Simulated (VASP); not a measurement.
Input of a VASP 6.6.1 run:

INCAR

```
ALGO     = Normal         # electronic algorithm
EDIFF    = 1E-6           # SCF threshold, eV
ENCUT    = 500            # plane-wave cutoff, eV
GGA      = PE             # functional
ISIF     = 2              # what is computed and relaxed
ISMEAR   = 0              # smearing method
LASPH    = T              # aspherical terms in the spheres
LCHARG   = F              # write CHGCAR
LREAL    = F              # projectors in reciprocal space
LWAVE    = F              # write WAVECAR
NBANDS   = 16             # bands
NELM     = 100            # most SCF steps
PREC     = Accurate       # precision mode
SIGMA    = 0.05           # smearing width, eV
```

KPOINTS

```
k-points
0
Gamma
  10 10 10
```

Contents of POSCAR:

```
YC2
4.0415
   -0.454917728566      0.454917728566      0.765582085859
    0.454917728566     -0.454917728566      0.765582085859
    0.454917728566      0.454917728566     -0.765582085859
Y C
1 2
Direct
    0.0000000000      0.0000000000      0.0000000000
    0.6049000000      0.6049000000      0.0000000000
    0.3951000000      0.3951000000      0.0000000000
```

Potentials or basis: VASP PAW PBE potentials, release 64 (Y_sv, C).

Command:

```console
$ cat potpaw_PBE.64/Y_sv/POTCAR potpaw_PBE.64/C/POTCAR > POTCAR
$ mpirun -np 1 vasp_std > vasp.out
```

Problem. What does it give for the pressure?

Solution. 0.4 GPa.

Problem. Estimate the largest force.

Solution. 0.188 eV/Å.

Forces on the atoms (eV/Å):
```
Y    0.000  0.000  0.000
C    0.000  0.000  0.188
C    0.000  0.000 -0.188
```

Time and hardware: the PBE single point behind this (3 atoms in its input) needed 44 s on one MPI rank of AMD EPYC 9R45 (Zen 5). The host was shared, so the time is rough.
